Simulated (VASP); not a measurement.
# YCu (Pm-3m) in VASP: a series of runs

Runs on YCu. Level: PBEsol. Tasks: single point, relaxation of cell and atoms.

All numbers are computed with VASP 6.6.1; they aren't measurements. Logs are shortened: lines on timing, memory, paths and dates and some standing lists are left out, and cuts for length are marked.

**1. The cell of the first run**

The structure is cubic, space group Pm-3m (No. 221). Conventional cell: a = 3.425 Å, b = 3.425 Å, c = 3.425 Å, α = 90.00°, β = 90.00°, γ = 90.00°. Y (site symmetry m-3m) has 8 Cu at 2.97 Å and 6 Y at 3.42 Å within 3.9 Å. Within 3.9 Å of Cu (site symmetry m-3m) lie 8 Y at 2.97 Å and 6 Cu at 3.42 Å.

**2. Single point, PBEsol**

INCAR

```
SYSTEM = YCu
ALGO = Normal ; EDIFF = 1E-7
ENCUT = 520 ; GGA = PS
ISIF = 2 ; ISMEAR = -1
LASPH = .True. ; LCHARG = .False.
LREAL = .False. ; LWAVE = .False.
NBANDS = 18 ; NELM = 80
PREC = Accurate ; SIGMA = 0.05
```

KPOINTS

```
k-points
0
Gamma
  13 13 13
  0 0 0
```

POSCAR

```
YCu
1.0
    3.4247646280      0.0000000000      0.0000000000
    0.0000000000      3.4247646280      0.0000000000
    0.0000000000      0.0000000000      3.4247646280
Y Cu
1 1
Direct
    0.0000000000      0.0000000000      0.0000000000
    0.5000000000      0.5000000000      0.5000000000
```

Potentials or basis: VASP PAW PBE potentials, release 64 (Y_sv, Cu).

The run is started by

```bash
> cat potpaw_PBE.64/Y_sv/POTCAR potpaw_PBE.64/Cu/POTCAR > POTCAR
> mpirun -np 1 vasp_std > vasp.out
```

OUTCAR:

```text
SYSTEM = YCu
   EDIFF = 1E-7
   ENCUT = 520
   GGA = PS
   ISIF = 2
   ISMEAR = -1
   LASPH = .True.
   LREAL = .False.
   NELM = 80
   PREC = Accurate

 ion  position               nearest neighbor table
   1  0.000  0.000  0.000-   2 2.97   2 2.97   2 2.97   2 2.97   2 2.97   2 2.97   2 2.97   2 2.97

   2  0.500  0.500  0.500-   1 2.97   1 2.97   1 2.97   1 2.97   1 2.97   1 2.97   1 2.97   1 2.97

  LATTYP: Found a simple cubic cell.
 ALAT       =     3.4247646280

  Lattice vectors:

 A1 = (   3.4247646280,   0.0000000000,   0.0000000000)
 A2 = (   0.0000000000,   3.4247646280,   0.0000000000)
 A3 = (   0.0000000000,   0.0000000000,   3.4247646280)

Analysis of symmetry for initial positions (statically):
=====================================================================
 Subroutine PRICEL returns:
 Original cell was already a primitive cell.

 Routine SETGRP: Setting up the symmetry group for a
 simple cubic supercell.

 Subroutine GETGRP returns: Found 48 space group operations
 (whereof 48 operations were pure point group operations)
 out of a pool of 48 trial point group operations.

The static configuration has the point symmetry O_h .

Analysis of symmetry for dynamics (positions and initial velocities):
=====================================================================
 Subroutine PRICEL returns:
 Original cell was already a primitive cell.

 Routine SETGRP: Setting up the symmetry group for a
 simple cubic supercell.

 Subroutine GETGRP returns: Found 48 space group operations
 (whereof 48 operations were pure point group operations)
 out of a pool of 48 trial point group operations.

The dynamic configuration has the point symmetry O_h .

 Subroutine INISYM returns: Found 48 space group operations
 (whereof 48 operations are pure point group operations),
 and found     1 'primitive' translations

----------------------------------------------------------------------------------------

                                     Primitive cell

  volume of cell :      40.1691

  direct lattice vectors                    reciprocal lattice vectors
     3.424764628  0.000000000  0.000000000     0.291990869  0.000000000  0.000000000
     0.000000000  3.424764628  0.000000000     0.000000000  0.291990869  0.000000000
     0.000000000  0.000000000  3.424764628     0.000000000  0.000000000  0.291990869

  length of vectors
     3.424764628  3.424764628  3.424764628     0.291990869  0.291990869  0.291990869

  position of ions in fractional coordinates (direct lattice)
     0.000000000  0.000000000  0.000000000
     0.500000000  0.500000000  0.500000000

  ion indices of the primitive-cell ions
   primitive index   ion index
                 1           1
                 2           2

----------------------------------------------------------------------------------------

 KPOINTS: k-points

Automatic generation of k-mesh.
 Grid dimensions read from file:
 generate k-points for:   13   13   13

 Generating k-lattice:

  Cartesian coordinates                     Fractional coordinates (reciprocal lattice)
     0.022460836  0.000000000  0.000000000     0.076923077  0.000000000  0.000000000
     0.000000000  0.022460836  0.000000000     0.000000000  0.076923077  0.000000000
     0.000000000  0.000000000  0.022460836     0.000000000  0.000000000  0.076923077

  Length of vectors
     0.022460836  0.022460836  0.022460836

  Shift w.r.t. Gamma in fractional coordinates (k-lattice)
     0.000000000  0.000000000  0.000000000

 Subroutine IBZKPT returns following result:
 ===========================================

 Found     84 irreducible k-points:

 Following reciprocal coordinates:
            Coordinates               Weight
  0.000000  0.000000  0.000000      1.000000
  0.076923  0.000000  0.000000      6.000000
  0.153846  0.000000  0.000000      6.000000
  0.230769  0.000000  0.000000      6.000000
  0.307692  0.000000  0.000000      6.000000
  0.384615  0.000000  0.000000      6.000000
[... 16 lines left out ...]
  0.307692  0.307692  0.000000     12.000000
  0.384615  0.307692  0.000000     24.000000
 [... further k-points ...]
   k-points           NKPTS =     84   k-points in BZ     NKDIM =     84   number of bands    NBANDS=     18
   number of dos      NEDOS =    301   number of ions     NIONS =      2
   total plane-waves  NPLWV =  21952
   dimension x,y,z NGX =    28 NGY =   28 NGZ =   28
   dimension x,y,z NGXF=    56 NGYF=   56 NGZF=   56
   ions per type =               1   1
   NGX,Y,Z   is equivalent  to a cutoff of  13.59, 13.59, 13.59 a.u.
   NGXF,Y,Z  is equivalent  to a cutoff of  27.18, 27.18, 27.18 a.u.
 SYSTEM =  YCu
   PREC   = accura    normal or accurate (medium, high low for compatibility)
   ISTART =      0    job   : 0-new  1-cont  2-samecut
   ICHARG =      2    charge: 1-file 2-atom 10-const
   ISPIN  =      1    spin polarized calculation?
   LNONCOLLINEAR =      F non collinear calculations
   LSORBIT =      F    spin-orbit coupling
   LASPH  =      T    aspherical Exc in radial PAW
   ENCUT  =  520.0 eV  38.22 Ry    6.18 a.u.   6.37  6.37  6.37*2*pi/ulx,y,z
   NELM   =     80;   NELMIN=  2; NELMDL= -5     # of ELM steps
   EDIFF  = 0.1E-06   stopping-criterion for ELM
   LREAL  =      F    real-space projection
   EDIFFG = 0.1E-05   stopping-criterion for IOM
   NSW    =      0    number of steps for IOM
   IBRION =     -1    ionic relax: 0-MD 1-quasi-New 2-CG
   NFREE  =      0    steps in history (QN), initial steepest desc. (CG)
   ISIF   =      2    stress and relaxation
   ISYM   =      2    0-nonsym 1-usesym 2-fastsym
   POTIM  = 0.5000    time-step for ionic-motion
   TEBEG  =    0.0;   TEEND  =   0.0 temperature during run
   PSTRESS=    0.0 pullay stress
   NELECT =      22.0000    total number of electrons
   NUPDOWN=      -1.0000    fix difference up-down
   EMIN   =  10.00;   EMAX   =-10.00  energy-range for DOS
   EFERMI =   0.00;   METHOD = LEGACY
   ISMEAR =    -1;   SIGMA  =   0.05  broadening in eV -4-tet -1-fermi 0-gaus
   EFERMI_NEDOS =   21; number of points for ismear=-14 and -15
   IALGO  =     38    algorithm
   IMIX   =      4    mixing-type and parameters
     AMIX     =   0.40;   BMIX     =  1.00
     AMIX_MAG =   1.60;   BMIX_MAG =  1.00
  volume/ion in A,a.u.               =      20.08       135.54
  Fermi-wavevector in a.u.,A,eV,Ry     =   1.339425  2.531146 24.409651  1.794059
  Thomas-Fermi vector in A             =   2.467818
   LORBIT       =      0    0 simple, 1 ext, 2 COOP (PROOUT), +10 PAW based schemes
   GGA     = PS    functional components
   LHFCALC =     F    Hartree Fock is set to
   AEXX    =    0.0000 exact exchange contribution
   IVDW    =     0    specifies the selected vdW correction
   LEPSILON=     F    determine dielectric tensor
   LRPA    =     F    only Hartree local field effects (RPA)
 non-spin polarized calculation
  energy-cutoff  :      520.00
  volume of cell :       40.17
 maximum number of plane-waves:      1094
 NGX is ok and might be reduce to    28
   NGX = 13   NGY = 13   NGZ = 13

 number of electron      22.0000000 magnetization

 Free energy of the ion-electron system (eV)
  ---------------------------------------------------
  ext. energy  EPLUGINS =         0.00000000
  ---------------------------------------------------
  free energy    TOTEN  =       -11.58585576 eV

  energy without entropy =      -11.57825274  energy(sigma->0) =      -11.58205425

 E-fermi :   4.8489     XC(G=0): -10.9864

 val. band max:        4.8267609050   @ k =   0.3077   0.3077   0.2308
 cond. band min:       4.9376931341   @ k =   0.4615   0.3846   0.1538
 fundamental gap:      0.1109322292
 Fermi energy:         4.8489266877

 k-point     1 :       0.0000    0.0000    0.0000
  band No.  band energies     occupation
      1     -37.6526      2.00000
      2     -17.4658      2.00000
      3     -17.4658      2.00000
      4     -17.4658      2.00000
      5      -1.7807      2.00000
      6       1.1224      2.00000
[... 10 lines left out ...]
     17      11.0351      0.00000
     18      11.0351      0.00000

 k-point     2 :       0.0769    0.0000    0.0000
  band No.  band energies     occupation
      1     -37.6503      2.00000
      2     -17.4966      2.00000
      3     -17.4633      2.00000
      4     -17.4633      2.00000
      5      -1.6779      2.00000
      6       1.1443      2.00000
[... 10 lines left out ...]
     17      11.6043      0.00000
     18      11.6043      0.00000

 k-point     3 :       0.1538    0.0000    0.0000
  band No.  band energies     occupation
      1     -37.6438      2.00000
      2     -17.5808      2.00000
      3     -17.4563      2.00000
      4     -17.4563      2.00000
      5      -1.3781      2.00000
      6       1.2059      2.00000
[... 10 lines left out ...]
     17      12.5712      0.00000
     18      12.5712      0.00000

 k-point     4 :       0.2308    0.0000    0.0000
  band No.  band energies     occupation
      1     -37.6347      2.00000
      2     -17.6970      2.00000
      3     -17.4465      2.00000
      4     -17.4465      2.00000
      5      -0.9049      2.00000
      6       1.2961      2.00000
[... 10 lines left out ...]
     17      13.6115      0.00000
     18      13.6115      0.00000

 k-point     5 :       0.3077    0.0000    0.0000
  band No.  band energies     occupation
      1     -37.6250      2.00000
      2     -17.8175      2.00000
      3     -17.4360      2.00000
      4     -17.4360      2.00000
      5      -0.2924      2.00000
      6       1.3963      2.00000
[... 10 lines left out ...]
     17      14.6823      0.00000
     18      14.6824      0.00000

 k-point     6 :       0.3846    0.0000    0.0000
  band No.  band energies     occupation
      1     -37.6169      2.00000
      2     -17.9151      2.00000
      3     -17.4273      2.00000
      4     -17.4273      2.00000
      5       0.4045      2.00000
      6       1.4834      2.00000
[... 10 lines left out ...]
     17      14.3089      0.00000
     18      15.7731      0.00000

 k-point     7 :       0.4615    0.0000    0.0000
  band No.  band energies     occupation
      1     -37.6124      2.00000
      2     -17.9694      2.00000
      3     -17.4224      2.00000
      4     -17.4224      2.00000
      5       1.0193      2.00000
      6       1.5344      2.00000
[... 10 lines left out ...]
     17      14.0273      0.00000
     18      16.0936      0.00000

 k-point     8 :       0.0769    0.0769    0.0000
  band No.  band energies     occupation
      1     -37.6480      2.00000
      2     -17.4965      2.00000
      3     -17.4912      2.00000
      4     -17.4608      2.00000
      5      -1.5767      2.00000
      6       1.1697      2.00000
[... 10 lines left out ...]
     17      11.5012      0.00000
     18      12.0215      0.00000
[... 229 lines left out ...]
     17      12.2001      0.00000
     18      15.0319      0.00000

 k-point    20 :       0.3077    0.2308    0.0000
  band No.  band energies     occupation
      1     -37.6077      2.00000
      2     -17.7867      2.00000
      3     -17.6536      2.00000
      4     -17.4157      2.00000
      5       0.2505      2.00000
      6       1.3946      2.00000
[... 10 lines left out ...]
     17      12.5682      0.00000
     18      15.4416      0.00000

 k-point    21 :       0.3846    0.2308    0.0000
  band No.  band energies     occupation
      1     -37.5998      2.00000
      2     -17.8805      2.00000
      3     -17.6418      2.00000
      4     -17.4067      2.00000
      5       0.6670      2.00000
      6       1.3836      2.00000
[... 10 lines left out ...]
     17      13.1548      0.00000
     18      14.9504      0.00000

 k-point    22 :       0.4615    0.2308    0.0000
  band No.  band energies     occupation
      1     -37.5953      2.00000
      2     -17.9329      2.00000
      3     -17.6349      2.00000
      4     -17.4016      2.00000
      5       0.9327      2.00000
      6       1.3437      2.00000
[... 10 lines left out ...]
     17      13.8627      0.00000
     18      14.5236      0.00000

 k-point    23 :       0.3077    0.3077    0.0000
  band No.  band energies     occupation
      1     -37.5983      2.00000
      2     -17.7786      2.00000
      3     -17.7587      2.00000
      4     -17.4047      2.00000
      5       0.5164      2.00000
      6       1.3517      2.00000
[... 10 lines left out ...]
     17      12.4896      0.00000
     18      15.1116      0.00000

 k-point    24 :       0.3846    0.3077    0.0000
  band No.  band energies     occupation
      1     -37.5905      2.00000
      2     -17.8618      2.00000
      3     -17.7538      2.00000
      4     -17.3955      2.00000
      5       0.7054      2.00000
      6       1.2922      2.00000
[... 10 lines left out ...]
     17      12.8275      0.00000
     18      14.6203      0.00000

 [... further k-points ...]

------------------------ aborting loop because EDIFF is reached ----------------------------------------

  FORCE on cell =-STRESS in cart. coord.  units (eV):
  Direction    XX          YY          ZZ          XY          YZ          ZX
  --------------------------------------------------------------------------------------
  -------------------------------------------------------------------------------------
  Total       -0.0021314     -0.0021314     -0.0021314     -0.0000000     -0.0000000     -0.0000000
  in kB       -0.0850113     -0.0850113     -0.0850113     -0.0000000     -0.0000000     -0.0000000
  external PRESSURE =      -0.0850113 kB  Pullay stress =       0.0000000 kB

 VOLUME and BASIS-vectors are now :
 -----------------------------------------------------------------------------
  energy-cutoff  :      520.00
  volume of cell :       40.17
      direct lattice vectors                 reciprocal lattice vectors
     3.424764628  0.000000000  0.000000000     0.291990869  0.000000000  0.000000000
     0.000000000  3.424764628  0.000000000     0.000000000  0.291990869  0.000000000
     0.000000000  0.000000000  3.424764628     0.000000000  0.000000000  0.291990869

 POSITION                                       TOTAL-FORCE (eV/Angst)
 -----------------------------------------------------------------------------------
      0.00000      0.00000      0.00000         0.000000      0.000000      0.000000
      1.71238      1.71238      1.71238         0.000000      0.000000      0.000000
 -----------------------------------------------------------------------------------
    total drift:                                0.000000      0.000000      0.000000

  FREE ENERGIE OF THE ION-ELECTRON SYSTEM (eV)
  ---------------------------------------------------
  free  energy   TOTEN  =       -11.5858557560 eV

  energy  without entropy=      -11.5782527373  energy(sigma->0) =      -11.58205425
```

It took 61 s on 1 thread of AMD EPYC 7R13 (Zen 3), shared host; peak memory 0.19 GiB.

Results:

```
Free energy            : -11.5859 eV
Pressure               : 0.0 GPa
Band gap on the k mesh : zero (bands 11 and 12 overlap by 2.23 eV)
```

Levels at points of the mesh, in eV from the Fermi level:
```
           k point  band 8  band 9  band 10  band 11  band 12  band 13  band 14  band 15
(0.00, 0.00, 0.00)   -2.95   -2.95    -2.95     0.46     0.46     4.92     4.92     4.92
```

Caveat: the PAW data sets were made with another functional, which shifts forces and pressure a little.

**3. Relaxation of cell and atoms, PBEsol**

This run uses another cell than the first one, of 20.68 Å³/atom.

INCAR

```
ALGO = Normal
EDIFF = 1E-6
EDIFFG = -0.02
ENCUT = 600
GGA = PS
IBRION = 2
ISIF = 3
ISMEAR = -1
LASPH = True
LCHARG = False
LREAL = False
LWAVE = False
NELM = 80
NSW = 80
PREC = Accurate
SIGMA = 0.05
```

KPOINTS

```
k-points
0
Gamma
  13 13 13
```

POSCAR

```
YCu
1.0
    3.4581150000      0.0000000000      0.0000000000
    0.0000000000      3.4581150000      0.0000000000
    0.0000000000      0.0000000000      3.4581150000
Y Cu
1 1
Direct
    0.0000000000      0.0000000000      0.0000000000
    0.5000000000      0.5000000000      0.5000000000
```

Potentials or basis: VASP PAW PBE potentials, release 64 (Y_sv, Cu).

The run is started by

```bash
> cat potpaw_PBE.64/Y_sv/POTCAR potpaw_PBE.64/Cu/POTCAR > POTCAR
> mpirun -np 1 vasp_std > vasp.out
```

Run time: 1.8 min. Hardware: 1 thread of AMD EPYC 7R13 (Zen 3), shared host; peak memory 0.21 GiB.

Results (log left out):

* Free energy: -11.5863 eV
* Relaxed volume: 20.09 Å³/atom
* Relaxed cell: a = 3.425 Å, b = 3.425 Å, c = 3.425 Å, α = 90.00°, β = 90.00°, γ = 90.00°
* Space group after relaxing (to 0.1 Å): Pm-3m (No. 221)
* Energy gained by relaxing: 3.8 meV/atom
* Ionic steps: 3
* Pressure after relaxing: 0.1 GPa
* Band gap on the k mesh: zero (bands 11 and 12 overlap by 2.23 eV)

The path:
```
step  energy change (eV)  largest force (eV/Å)  pressure (GPa)  volume (Å³)
   1              0.0000                0.0000           -2.05        41.35
   2             -0.0066                0.0000            0.70        39.79
   3             -0.0076                0.0000            0.07        40.19
```

Final structure:
```cif
data_structure
_symmetry_space_group_name_H-M 'P 1'
_symmetry_Int_Tables_number 1
_cell_length_a 3.4252
_cell_length_b 3.4252
_cell_length_c 3.4252
_cell_angle_alpha 90.000
_cell_angle_beta 90.000
_cell_angle_gamma 90.000
_cell_volume 40.19
loop_
_atom_site_label
_atom_site_type_symbol
_atom_site_fract_x
_atom_site_fract_y
_atom_site_fract_z
_atom_site_occupancy
Y1 Y 0.00000 0.00000 0.00000 1
Cu1 Cu 0.50000 0.50000 0.50000 1
```

Levels at points of the mesh, in eV from the Fermi level:
| k point | band 9 | band 10 | band 11 | band 12 | band 13 | band 14 |
| --- | --- | --- | --- | --- | --- | --- |
| (0.00, 0.00, 0.00) | -2.95 | -2.95 | 0.46 | 0.46 | 4.92 | 4.92 |

Caveat: the PAW data sets were made with another functional, which shifts forces and pressure a little.
